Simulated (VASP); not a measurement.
# CsLi2I3 (P-4m2) in VASP: single point with HSE06

Aim: the single point of CsLi2I3 with HSE06.

Everything below comes from runs of VASP 6.6.1. Logs are shortened: lines on timing, memory, paths and dates and some standing lists are left out, and cuts for length are marked.

## Step 1: The cell of the first run

It takes space group P-4m2 (No. 115, tetragonal). The conventional cell has a = 4.587 Å, b = 4.587 Å, c = 10.887 Å, α = 90.00°, β = 90.00°, γ = 90.00°. Within 5.2 Å of Cs (site symmetry -4m2) lie 8 I at 3.95 Å and 4 Li at 4.51 Å and 4 Cs at 4.59 Å. Li (site symmetry 2mm) has 4 I at 2.77 to 2.81 Å within 3.7 Å. I (site symmetry 2mm) has 2 Li at 2.81 Å within 3.7 Å. Within 3.7 Å of I (site symmetry -4m2) lie 4 Li at 2.77 Å.

## Step 2: Single point, HSE06

The input, POSCAR:

```
CsLi2I3
1.0
    4.5868381079      0.0000000000      0.0000000000
    0.0000000000      4.5868381079      0.0000000000
    0.0000000000      0.0000000000     10.8874385158
Cs Li I
1 2 3
Direct
    0.5000000000      0.5000000000      0.5000000000
    0.5000000000      0.0000000000      0.1432526884
    0.0000000000      0.5000000000      0.8567473116
    0.0000000000      0.0000000000      0.2930882780
    0.0000000000      0.0000000000      0.7069117220
    0.5000000000      0.5000000000      0.0000000000
```

The input, INCAR.step1:

```
  ALGO = Normal
  EDIFF = 1E-5
  ENCUT = 520
  GGA = PE
  ISIF = 2
  ISMEAR = 0
  KPAR = 2
  LASPH = T
  LCHARG = F
  LREAL = F
  LWAVE = T
  NBANDS = 27
  NELM = 80
  PREC = Accurate
  SIGMA = 0.01
```

The input, INCAR.step2:

```
  ALGO = Normal
  EDIFF = 1E-7
  ENCUT = 520
  GGA = PE
  HFSCREEN = 0.2079
  ISIF = 2
  ISMEAR = 0
  ISTART = 1
  KPAR = 2
  LASPH = T
  LCHARG = F
  LHFCALC = T
  LREAL = F
  LWAVE = F
  NBANDS = 27
  NELM = 80
  PREC = Accurate
  PRECFOCK = Fast
  SIGMA = 0.01
```

The input, KPOINTS:

```
k-points
0
Gamma
  4 4 2
```

Potentials or basis: VASP PAW PBE potentials, release 64 (Cs_sv, Li_sv, I).

Launch:

```
> cat potpaw_PBE.64/Cs_sv/POTCAR potpaw_PBE.64/Li_sv/POTCAR potpaw_PBE.64/I/POTCAR > POTCAR
> cp INCAR.step1 INCAR
> mpirun -np 2 vasp_std > vasp.out
> cp INCAR.step2 INCAR
> mpirun -np 2 vasp_std > vasp.out
```

OUTCAR:

```text
EDIFF = 1E-7
   ENCUT = 520
   GGA = PE
   HFSCREEN = 0.2079
   ISIF = 2
   ISMEAR = 0
   ISTART = 1
   LASPH = T
   LHFCALC = T
   LREAL = F
   NELM = 80
   PREC = Accurate
   PRECFOCK = Fast

 ion  position               nearest neighbor table
   1  0.500  0.500  0.500-
   2  0.500  0.000  0.143-   6 2.77   6 2.77   4 2.81   4 2.81
   3  0.000  0.500  0.857-   6 2.77   6 2.77   5 2.81   5 2.81
   4  0.000  0.000  0.293-   2 2.81   2 2.81
   5  0.000  0.000  0.707-   3 2.81   3 2.81
   6  0.500  0.500  0.000-   2 2.77   3 2.77   2 2.77   3 2.77

  LATTYP: Found a simple tetragonal cell.
 ALAT       =     4.5868381079
 C/A-ratio  =     2.3736260709

  Lattice vectors:

 A1 = (   4.5868381079,   0.0000000000,   0.0000000000)
 A2 = (   0.0000000000,   4.5868381079,   0.0000000000)
 A3 = (   0.0000000000,   0.0000000000,  10.8874385158)

Analysis of symmetry for initial positions (statically):
=====================================================================
 Subroutine PRICEL returns:
 Original cell was already a primitive cell.

 Routine SETGRP: Setting up the symmetry group for a
 simple tetragonal supercell.

 Subroutine GETGRP returns: Found  8 space group operations
 (whereof  8 operations were pure point group operations)
 out of a pool of 16 trial point group operations.

The static configuration has the point symmetry D_2d.

Analysis of symmetry for dynamics (positions and initial velocities):
=====================================================================
 Subroutine PRICEL returns:
 Original cell was already a primitive cell.

 Routine SETGRP: Setting up the symmetry group for a
 simple tetragonal supercell.

 Subroutine GETGRP returns: Found  8 space group operations
 (whereof  8 operations were pure point group operations)
 out of a pool of 16 trial point group operations.

The dynamic configuration has the point symmetry D_2d.

 Subroutine INISYM returns: Found  8 space group operations
 (whereof  8 operations are pure point group operations),
 and found     1 'primitive' translations

[... 95 lines left out ...]
   ISIF   =      2    stress and relaxation
   ISYM   =      3    0-nonsym 1-usesym 2-fastsym
   POTIM  = 0.5000    time-step for ionic-motion
   TEBEG  =    0.0;   TEEND  =   0.0 temperature during run
   PSTRESS=    0.0 pullay stress
   NELECT =      36.0000    total number of electrons
   NUPDOWN=      -1.0000    fix difference up-down
   EMIN   =  10.00;   EMAX   =-10.00  energy-range for DOS
   EFERMI =   0.00;   METHOD = LEGACY
   ISMEAR =     0;   SIGMA  =   0.01  broadening in eV -4-tet -1-fermi 0-gaus
   EFERMI_NEDOS =   21; number of points for ismear=-14 and -15
   IALGO  =     38    algorithm
   IMIX   =      1    mixing-type and parameters
     AMIX     =   0.40;   BMIX     =  1.00
     AMIX_MAG =   1.60;   BMIX_MAG =  1.00
  volume/ion in A,a.u.               =      38.18       257.63
  Fermi-wavevector in a.u.,A,eV,Ry     =   0.883469  1.669515 10.619593  0.780518
  Thomas-Fermi vector in A             =   2.004240
   LORBIT       =      0    0 simple, 1 ext, 2 COOP (PROOUT), +10 PAW based schemes
   GGA     = PE    functional components
   LHFCALC =     T    Hartree Fock is set to
   PRECFOCK=fast      Normal, Fast or Accurate (Low or Medium for compatibility)
   ENCUT4O =  -1.0   cutoff for four orbital integrals eV
   NKREDX  =     1    reduce k-point grid by
   NKREDY  =     1    reduce k-point grid by
   NKREDZ  =     1    reduce k-point grid by
   AEXX    =    0.2500 exact exchange contribution
   HFSCREEN=    0.2079 screening length (either q_TF or 0.3 A-1)
   HFSCREENC=   0.2079 screening length for correlation (either q_TF or 0.3 A-1)
   ENCUTFOCK=  -1.0 apply spherical cutoff to Coloumb kernel
   IVDW    =     0    specifies the selected vdW correction
   LEPSILON=     F    determine dielectric tensor
   LRPA    =     F    only Hartree local field effects (RPA)
 non-spin polarized calculation
 Gauss-broadening in eV      SIGMA  =   0.01
  energy-cutoff  :      520.00
  volume of cell :      229.06
 maximum number of plane-waves:      6208
 NGX is ok and might be reduce to    36
  NGX = 20; NGY = 20; NGZ = 48

 number of electron      36.0000006 magnetization

 Free energy of the ion-electron system (eV)
  ---------------------------------------------------
  ext. energy  EPLUGINS =         0.00000000
  ---------------------------------------------------
  free energy    TOTEN  =       -19.75970097 eV

  energy without entropy =      -19.75970097  energy(sigma->0) =      -19.75970097

 E-fermi :  -0.1461     XC(G=0):  -6.2406

 val. band max:       -0.2137832801   @ k =   0.0000   0.0000   0.0000
 cond. band min:       4.8228548337   @ k =   0.0000   0.0000   0.0000
 fundamental gap:      5.0366381138
 Fermi energy:        -0.1460693568

 k-point     1 :       0.0000    0.0000    0.0000
  band No.  band energies     occupation
      1     -48.0140      2.00000
      2     -48.0138      2.00000
      3     -22.0006      2.00000
      4     -12.1524      2.00000
      5     -11.8705      2.00000
      6     -11.7983      2.00000
[... 349 lines left out ...]
     26       7.5816      0.00000
     27       9.7859      0.00000

------------------------ aborting loop because EDIFF is reached ----------------------------------------

  FORCE on cell =-STRESS in cart. coord.  units (eV):
  Direction    XX          YY          ZZ          XY          YZ          ZX
  --------------------------------------------------------------------------------------
  -------------------------------------------------------------------------------------
  Total        0.0680367      0.0680367      0.0252100      0.0000000      0.0000000      0.0000000
  in kB        0.4758845      0.4758845      0.1763321      0.0000000      0.0000000      0.0000000
  external PRESSURE =       0.3760337 kB  Pullay stress =       0.0000000 kB

 VOLUME and BASIS-vectors are now :
 -----------------------------------------------------------------------------
  energy-cutoff  :      520.00
  volume of cell :      229.06
      direct lattice vectors                 reciprocal lattice vectors
     4.586838108  0.000000000  0.000000000     0.218015107  0.000000000  0.000000000
     0.000000000  4.586838108  0.000000000     0.000000000  0.218015107  0.000000000
     0.000000000  0.000000000 10.887438516     0.000000000  0.000000000  0.091848969

 POSITION                                       TOTAL-FORCE (eV/Angst)
 -----------------------------------------------------------------------------------
      2.29342      2.29342      5.44372        -0.000000      0.000000      0.000000
      2.29342      0.00000      1.55965         0.000000     -0.000000     -0.001918
      0.00000      2.29342      9.32778        -0.000000     -0.000000      0.001918
      0.00000      0.00000      3.19098        -0.000000     -0.000000     -0.018433
      0.00000      0.00000      7.69646         0.000000     -0.000000      0.018433
      2.29342      2.29342      0.00000         0.000000     -0.000000      0.000000
 -----------------------------------------------------------------------------------
    total drift:                               -0.000000      0.000000     -0.000014

  FREE ENERGIE OF THE ION-ELECTRON SYSTEM (eV)
  ---------------------------------------------------
  free  energy   TOTEN  =       -19.7597009741 eV

  energy  without entropy=      -19.7597009741  energy(sigma->0) =      -19.75970097
```

OUTCAR.step1:

```text
EDIFF = 1E-5
   ENCUT = 520
   GGA = PE
   ISIF = 2
[... 584 lines left out ...]
      0.00000      2.29342      9.32778         0.000000     -0.000000      0.000654
      0.00000      0.00000      3.19098         0.000000     -0.000000     -0.018241
      0.00000      0.00000      7.69646         0.000000     -0.000000      0.018241
      2.29342      2.29342      0.00000         0.000000      0.000000      0.000000
 -----------------------------------------------------------------------------------
    total drift:                                0.000000      0.000000      0.000000

  FREE ENERGIE OF THE ION-ELECTRON SYSTEM (eV)
  ---------------------------------------------------
  free  energy   TOTEN  =       -17.2114304026 eV

  energy  without entropy=      -17.2114304026  energy(sigma->0) =      -17.21143040
```

OSZICAR.step1:

```text
N       E                     dE             d eps       ncg     rms          rms(c)
DAV:   1     0.240547569894E+03    0.24055E+03   -0.13930E+04   648   0.114E+03
DAV:   2     0.118356401069E+02   -0.22871E+03   -0.22017E+03   854   0.218E+02
DAV:   3    -0.132376293817E+02   -0.25073E+02   -0.25002E+02   871   0.714E+01
DAV:   4    -0.171342311893E+02   -0.38966E+01   -0.38800E+01  1240   0.196E+01
DAV:   5    -0.173602357957E+02   -0.22600E+00   -0.22598E+00   898   0.464E+00    0.316E+00
DAV:   6    -0.172123702476E+02    0.14787E+00   -0.28502E-01   888   0.210E+00    0.220E+00
DAV:   7    -0.172018915154E+02    0.10479E-01   -0.28691E-01   848   0.196E+00    0.867E-01
DAV:   8    -0.172103002192E+02   -0.84087E-02   -0.34318E-02   840   0.782E-01    0.177E-01
DAV:   9    -0.172106452520E+02   -0.34503E-03   -0.16340E-03   869   0.179E-01    0.904E-02
DAV:  10    -0.172110630220E+02   -0.41777E-03   -0.22687E-04   880   0.704E-02    0.542E-02
DAV:  11    -0.172114214891E+02   -0.35847E-03   -0.58256E-04   752   0.112E-01    0.234E-02
DAV:  12    -0.172114304026E+02   -0.89135E-05   -0.34787E-05   824   0.250E-02
   1 F= -.17211430E+02 E0= -.17211430E+02  d E =-.175371-128
```

Wall time 24 min (2 MPI ranks of Intel Xeon Platinum 8259CL at 2.50GHz (Skylake/Cascade Lake), shared host); peak memory 0.48 GiB.

Results:

- Free energy: -19.7597 eV
- Largest force: 0.018 eV/Å
- Band gap on the k mesh: 5.04 eV

Forces on the atoms (eV/Å):
```
Cs   0.000  0.000  0.000
Li   0.000  0.000 -0.002
Li   0.000  0.000  0.002
I    0.000  0.000 -0.018
I    0.000  0.000  0.018
I    0.000  0.000  0.000
```

Caveat: the cutoff is under 1.25 times the usual one of these potentials, so pressure, stress and relaxed cells hold a basis-set (Pulay) error; the PAW data sets were made with another functional, which shifts forces and pressure a little; spin-orbit coupling is left out, which moves the levels of the heavy elements. A k mesh can miss the band edges.
